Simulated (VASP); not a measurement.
# MnI2 (P-3m1) in VASP: single point with r2SCAN+U

Aim: the single point of MnI2 with r2SCAN+U.

Program: VASP 6.6.1. These are calculated values, not measurements. Logs are shortened: lines on timing, memory, paths and dates and some standing lists are left out, and cuts for length are marked.

## (1) The cell of the first run

Symmetry: P-3m1, No. 164, trigonal system. Conventional cell: a = 4.160 Å, b = 4.160 Å, c = 6.820 Å, α = 90.00°, β = 90.00°, γ = 120.00°. Mn (site symmetry -3m) has 6 I at 2.95 Å within 3.9 Å. Within 3.9 Å of I (site symmetry 3m) lie 3 Mn at 2.95 Å.

## (2) Single point, r2SCAN+U, collinear spin, antiferromagnetic start

Contents of POSCAR:

```
MnI2
1.0
    4.1600013200      0.0000000000      0.0000000000
   -2.0800006600      3.6026668200      0.0000000000
    0.0000000000      0.0000000000     13.6399982000
Mn I
2 4
Direct
    0.0000000000      0.0000000000      0.0000000000
    0.0000000000      0.0000000000      0.5000000000
    0.3333333333      0.6666666667      0.1250000000
    0.6666666667      0.3333333333      0.3750000000
    0.3333333333      0.6666666667      0.6250000000
    0.6666666667      0.3333333333      0.8750000000
```

Contents of INCAR.step1:

```
ALGO = Normal
EDIFF = 1E-4
ENCUT = 520
GGA = PE
ISMEAR = 0
ISPIN = 2
LASPH = T
LCHARG = F
LDAU = T
LDAUJ = 0.9 0
LDAUL = 2 -1
LDAUTYPE = 1
LDAUU = 2 0
LMAXMIX = 4
LREAL = F
LWAVE = T
MAGMOM = 5 -5 0 0 0 0
NBANDS = 40
NELM = 150
PREC = Accurate
SIGMA = 0.05
```

Contents of INCAR.step2:

```
ALGO = Normal
EDIFF = 1E-7
ENCUT = 520
ISIF = 2
ISMEAR = 0
ISPIN = 2
ISTART = 1
LASPH = T
LCHARG = T
LDAU = T
LDAUJ = 0.9 0
LDAUL = 2 -1
LDAUPRINT = 1
LDAUTYPE = 1
LDAUU = 2 0
LELF = T
LMAXMIX = 4
LMIXTAU = T
LORBIT = 11
LREAL = F
LVHAR = T
LWAVE = F
MAGMOM = 5 -5 0 0 0 0
METAGGA = R2SCAN
NBANDS = 40
NELM = 150
PREC = Accurate
SIGMA = 0.05
```

Contents of KPOINTS:

```
k-points
0
Gamma
  5 5 2
```

Potentials or basis: VASP PAW PBE potentials, release 64 (Mn_pv, I).

Command:

```bash
> cat potpaw_PBE.64/Mn_pv/POTCAR potpaw_PBE.64/I/POTCAR > POTCAR
> cp INCAR.step1 INCAR
> mpirun -np 1 vasp_std > vasp.out
> cp INCAR.step2 INCAR
> mpirun -np 1 vasp_std > vasp.out
```

OUTCAR:

```text
EDIFF = 1E-7
   ENCUT = 520
   ISIF = 2
   ISMEAR = 0
   ISPIN = 2
   ISTART = 1
   LASPH = T
   LORBIT = 11
   LREAL = F
   METAGGA = R2SCAN
   NELM = 150
   PREC = Accurate

 ion  position               nearest neighbor table
   1  0.000  0.000  0.000-   3 2.95   6 2.95   6 2.95   3 2.95   6 2.95   3 2.95
   2  0.000  0.000  0.500-   5 2.95   4 2.95   5 2.95   4 2.95   4 2.95   5 2.95
   3  0.333  0.667  0.125-   1 2.95   1 2.95   1 2.95
   4  0.667  0.333  0.375-   2 2.95   2 2.95   2 2.95
   5  0.333  0.667  0.625-   2 2.95   2 2.95   2 2.95
   6  0.667  0.333  0.875-   1 2.95   1 2.95   1 2.95

  LATTYP: Found a hexagonal cell.
 ALAT       =     4.1600013200
 C/A-ratio  =     3.2788446808

  Lattice vectors:

 A1 = (   4.1600013200,   0.0000000000,   0.0000000000)
 A2 = (  -2.0800006600,   3.6026668200,   0.0000000000)
 A3 = (   0.0000000000,   0.0000000000,  13.6399982000)

Analysis of symmetry for initial positions (statically):
=====================================================================
 Subroutine PRICEL returns following result:

  LATTYP: Found a hexagonal cell.
 ALAT       =     4.1600013200
 C/A-ratio  =     1.6394223404
[... 12 lines left out ...]
 Subroutine GETGRP returns: Found 12 space group operations
 (whereof 12 operations were pure point group operations)
 out of a pool of 24 trial point group operations.

The static configuration has the point symmetry D_3d.

Analysis of symmetry for dynamics (positions and initial velocities):
=====================================================================
 Subroutine PRICEL returns following result:

  LATTYP: Found a hexagonal cell.
 ALAT       =     4.1600013200
 C/A-ratio  =     1.6394223404
[... 12 lines left out ...]
 Subroutine GETGRP returns: Found 12 space group operations
 (whereof 12 operations were pure point group operations)
 out of a pool of 24 trial point group operations.

The dynamic configuration has the point symmetry D_3d.

Analysis of structural, dynamic, and magnetic symmetry:
=====================================================================
 Subroutine PRICEL returns following result:

  LATTYP: Found a hexagonal cell.
 ALAT       =     4.1600013200
 C/A-ratio  =     1.6394223404
[... 12 lines left out ...]
 Subroutine GETGRP returns: Found 12 space group operations
 (whereof 12 operations were pure point group operations)
 out of a pool of 24 trial point group operations.

The overall configuration has the point symmetry D_3d.

 Subroutine INISYM returns: Found 12 space group operations
 (whereof 12 operations are pure point group operations),
 and found     2 'primitive' translations

----------------------------------------------------------------------------------------

                                     Primitive cell

  volume of cell :     102.2120

  direct lattice vectors                    reciprocal lattice vectors
     4.160001320  0.000000000  0.000000000     0.240384539  0.138786078  0.000000000
    -2.080000660  3.602666820  0.000000000     0.000000000  0.277572157  0.000000000
     0.000000000  0.000000000  6.819999100     0.000000000  0.000000000  0.146627585

  length of vectors
     4.160001320  4.160001317  6.819999100     0.277572157  0.277572157  0.146627585

  position of ions in fractional coordinates (direct lattice)
     0.000000000  0.000000000  0.000000000
     0.333333333  0.666666667  0.250000000
     0.666666667  0.333333333  0.750000000

  ion indices of the primitive-cell ions
[... 132 lines left out ...]
  o =  0.0819  v =  0.0000  0.0000  0.0000  0.0000  0.0000  0.5763 -0.0000 -0.0000 -0.8173  0.0000      0.0000  0.0000  0.0000  0.0000  0.0000  0.0000  0.0000  0.0000  0.0000  0.0000
  o =  0.9300  v =  0.0000  0.5531  0.0000  0.0000  0.8331  0.0000  0.0000  0.0000  0.0000  0.0000      0.0000  0.0000  0.0000  0.0000  0.0000  0.0000  0.0000  0.0000  0.0000  0.0000
  o =  0.9300  v = -0.8331  0.0000 -0.0000 -0.5531  0.0000  0.0000  0.0000  0.0000  0.0000  0.0000      0.0000  0.0000  0.0000  0.0000  0.0000  0.0000  0.0000  0.0000  0.0000  0.0000
  o =  0.9307  v =  0.0000 -0.0000  1.0000 -0.0000 -0.0000  0.0000  0.0000  0.0000  0.0000  0.0000      0.0000  0.0000  0.0000  0.0000  0.0000  0.0000  0.0000  0.0000  0.0000  0.0000
  o =  0.9496  v =  0.0000  0.8331  0.0000  0.0000 -0.5531  0.0000  0.0000  0.0000  0.0000  0.0000      0.0000  0.0000  0.0000  0.0000  0.0000  0.0000  0.0000  0.0000  0.0000  0.0000
  o =  0.9496  v = -0.5531 -0.0000  0.0000  0.8331 -0.0000  0.0000  0.0000  0.0000  0.0000  0.0000      0.0000  0.0000  0.0000  0.0000  0.0000  0.0000  0.0000  0.0000  0.0000  0.0000

atom =   2  type =  1  l = 2

 onsite density matrix

spin component  1

  0.0346 -0.0000 -0.0000 -0.0334 -0.0000
 -0.0000  0.0584  0.0000 -0.0000 -0.0334
 -0.0000  0.0000  0.0110 -0.0000 -0.0000
 -0.0334 -0.0000 -0.0000  0.0584 -0.0000
 -0.0000 -0.0334 -0.0000 -0.0000  0.0346

spin component  2

  0.9360  0.0000  0.0000 -0.0090 -0.0000
  0.0000  0.9436  0.0000  0.0000 -0.0090
  0.0000  0.0000  0.9307  0.0000 -0.0000
 -0.0090  0.0000  0.0000  0.9436  0.0000
 -0.0000 -0.0090 -0.0000  0.0000  0.9360

 occupancies and eigenvectors

  o =  0.0110  v =  0.0000  0.5763  0.0000  0.0000  0.8173  0.0000  0.0000  0.0000  0.0000  0.0000      0.0000  0.0000  0.0000  0.0000  0.0000  0.0000  0.0000  0.0000  0.0000  0.0000
  o =  0.0110  v =  0.8173 -0.0000  0.0000  0.5763 -0.0000  0.0000  0.0000  0.0000  0.0000  0.0000      0.0000  0.0000  0.0000  0.0000  0.0000  0.0000  0.0000  0.0000  0.0000  0.0000
  o =  0.0110  v =  0.0000  0.0000 -1.0000  0.0000  0.0000  0.0000  0.0000  0.0000  0.0000  0.0000      0.0000  0.0000  0.0000  0.0000  0.0000  0.0000  0.0000  0.0000  0.0000  0.0000
  o =  0.0819  v = -0.0000  0.8173  0.0000  0.0000 -0.5763  0.0000  0.0000  0.0000  0.0000  0.0000      0.0000  0.0000  0.0000  0.0000  0.0000  0.0000  0.0000  0.0000  0.0000  0.0000
  o =  0.0819  v = -0.5763 -0.0000 -0.0000  0.8173  0.0000  0.0000  0.0000  0.0000  0.0000  0.0000      0.0000  0.0000  0.0000  0.0000  0.0000  0.0000  0.0000  0.0000  0.0000  0.0000
  o =  0.9300  v =  0.0000  0.0000  0.0000  0.0000  0.0000  0.0000  0.5531  0.0000  0.0000  0.8331      0.0000  0.0000  0.0000  0.0000  0.0000  0.0000  0.0000  0.0000  0.0000  0.0000
  o =  0.9300  v =  0.0000  0.0000  0.0000  0.0000  0.0000 -0.8331  0.0000  0.0000 -0.5531  0.0000      0.0000  0.0000  0.0000  0.0000  0.0000  0.0000  0.0000  0.0000  0.0000  0.0000
  o =  0.9307  v =  0.0000  0.0000  0.0000  0.0000  0.0000  0.0000 -0.0000  1.0000  0.0000 -0.0000      0.0000  0.0000  0.0000  0.0000  0.0000  0.0000  0.0000  0.0000  0.0000  0.0000
  o =  0.9496  v =  0.0000  0.0000  0.0000  0.0000  0.0000 -0.0000  0.8331  0.0000  0.0000 -0.5531      0.0000  0.0000  0.0000  0.0000  0.0000  0.0000  0.0000  0.0000  0.0000  0.0000
  o =  0.9496  v =  0.0000  0.0000  0.0000  0.0000  0.0000 -0.5531 -0.0000 -0.0000  0.8331  0.0000      0.0000  0.0000  0.0000  0.0000  0.0000  0.0000  0.0000  0.0000  0.0000  0.0000

 number of electron      54.0000011 magnetization      -0.0000000

 Free energy of the ion-electron system (eV)
  ---------------------------------------------------
  ext. energy  EPLUGINS =         0.00000000
  ---------------------------------------------------
  free energy    TOTEN  =      -132.25461476 eV

  energy without entropy =     -132.25461476  energy(sigma->0) =     -132.25461476

 E-fermi :   3.2889     XC(G=0):  -9.0169

 val. band max:        2.9851057959   @ k =   0.0000   0.0000   0.5000
 cond. band min:       5.6386413727   @ k =   0.4000   0.0000   0.0000
 fundamental gap:      2.6535355768
 Fermi energy:         3.2888803417

 spin component 1

 k-point     1 :       0.0000    0.0000    0.0000
  band No.  band energies     occupation
      1     -49.4824      1.00000
      2     -49.4824      1.00000
      3     -49.4751      1.00000
      4     -43.1302      1.00000
      5     -43.1302      1.00000
      6     -43.1200      1.00000
[... 409 lines left out ...]
     38      10.0364      0.00000
     39      10.2148      0.00000
 Fermi energy:         3.2888803417

 spin component 2

 k-point     1 :       0.0000    0.0000    0.0000
  band No.  band energies     occupation
      1     -49.4824      1.00000
      2     -49.4824      1.00000
      3     -49.4751      1.00000
      4     -43.1302      1.00000
      5     -43.1302      1.00000
      6     -43.1200      1.00000
[... 409 lines left out ...]
     38      10.0364      0.00000
     39      10.2148      0.00000
 [bands above 39 left out]

------------------------ aborting loop because EDIFF is reached ----------------------------------------

  FORCE on cell =-STRESS in cart. coord.  units (eV):
  Direction    XX          YY          ZZ          XY          YZ          ZX
  --------------------------------------------------------------------------------------
  -------------------------------------------------------------------------------------
  Total       -0.1231711     -0.1231711     -0.4590503     -0.0000000      0.0000000      0.0000000
  in kB       -0.9653564     -0.9653564     -3.5978161     -0.0000000      0.0000000      0.0000000
  external PRESSURE =      -1.8428430 kB  Pullay stress =       0.0000000 kB

 VOLUME and BASIS-vectors are now :
 -----------------------------------------------------------------------------
  energy-cutoff  :      520.00
  volume of cell :      204.42
      direct lattice vectors                 reciprocal lattice vectors
     4.160001320  0.000000000  0.000000000     0.240384539  0.138786078  0.000000000
    -2.080000660  3.602666820  0.000000000     0.000000000  0.277572157  0.000000000
     0.000000000  0.000000000 13.639998200     0.000000000  0.000000000  0.073313793

 POSITION                                       TOTAL-FORCE (eV/Angst)
 -----------------------------------------------------------------------------------
      0.00000      0.00000      0.00000        -0.000000     -0.000000      0.000000
      0.00000      0.00000      6.82000        -0.000000     -0.000000      0.000000
     -0.00000      2.40178      1.70500        -0.000000      0.000000     -0.296422
      2.08000      1.20089      5.11500         0.000000     -0.000000      0.296422
     -0.00000      2.40178      8.52500         0.000000      0.000000     -0.296422
      2.08000      1.20089     11.93500        -0.000000      0.000000      0.296422
 -----------------------------------------------------------------------------------
    total drift:                               -0.000000     -0.000000      0.000000

  FREE ENERGIE OF THE ION-ELECTRON SYSTEM (eV)
  ---------------------------------------------------
  free  energy   TOTEN  =      -132.2546147594 eV

  energy  without entropy=     -132.2546147594  energy(sigma->0) =     -132.25461476

 total charge

# of ion       s       p       d       tot
------------------------------------------
    1        0.205   6.128   4.872  11.204
    2        0.205   6.128   4.872  11.204
    3        1.508   2.842   0.016   4.366
    4        1.508   2.842   0.016   4.366
    5        1.508   2.842   0.016   4.366
    6        1.508   2.842   0.016   4.366
--------------------------------------------------
tot          6.442  23.623   9.808  39.873

 magnetization (x)

# of ion       s       p       d       tot
------------------------------------------
    1        0.041   0.026   4.484   4.551
    2       -0.041  -0.026  -4.484  -4.551
    3        0.007   0.048   0.003   0.058
    4       -0.007  -0.048  -0.003  -0.058
    5       -0.007  -0.048  -0.003  -0.058
    6        0.007   0.048   0.003   0.058
--------------------------------------------------
tot          0.000   0.000  -0.000  -0.000
```

It took 11 min on 1 thread of Intel Xeon 8481C, shared host; peak memory 0.52 GiB.

What came out:

```yaml
Free_energy: -132.2546 eV
Pressure: -0.2 GPa
Largest_force: 0.296 eV/Å
Band_gap_on_the_k_mesh: 2.65 eV
Net_moment: 0.00 μB per cell
Site_moments: Mn +4.55, -4.55; I +0.06, -0.06 (each value once) μB
Valence_electrons_inside_the_program's_atomic_spheres: Mn 11.20; I 4.37
```

Forces in eV/Å, atoms in the order of the input:
```
Mn   0.000  0.000  0.000
Mn   0.000  0.000  0.000
I    0.000  0.000 -0.296
I    0.000  0.000  0.296
I    0.000  0.000 -0.296
I    0.000  0.000  0.296
```

Eigenvalues of the final occupation matrices:
| site | spin | trace | eigenvalues |
| --- | --- | --- | --- |
| site 1 d | 1 | 4.69 | 0.93 0.93 0.93 0.95 0.95 |
| site 1 d | 2 | 0.20 | 0.01 0.01 0.01 0.08 0.08 |
| site 2 d | 1 | 0.20 | 0.01 0.01 0.01 0.08 0.08 |
| site 2 d | 2 | 4.69 | 0.93 0.93 0.93 0.95 0.95 |

Caveat: the PAW data sets were made with another functional, which shifts forces and pressure a little; spin-orbit coupling is left out, which moves the levels of the heavy elements. A k mesh can miss the band edges.
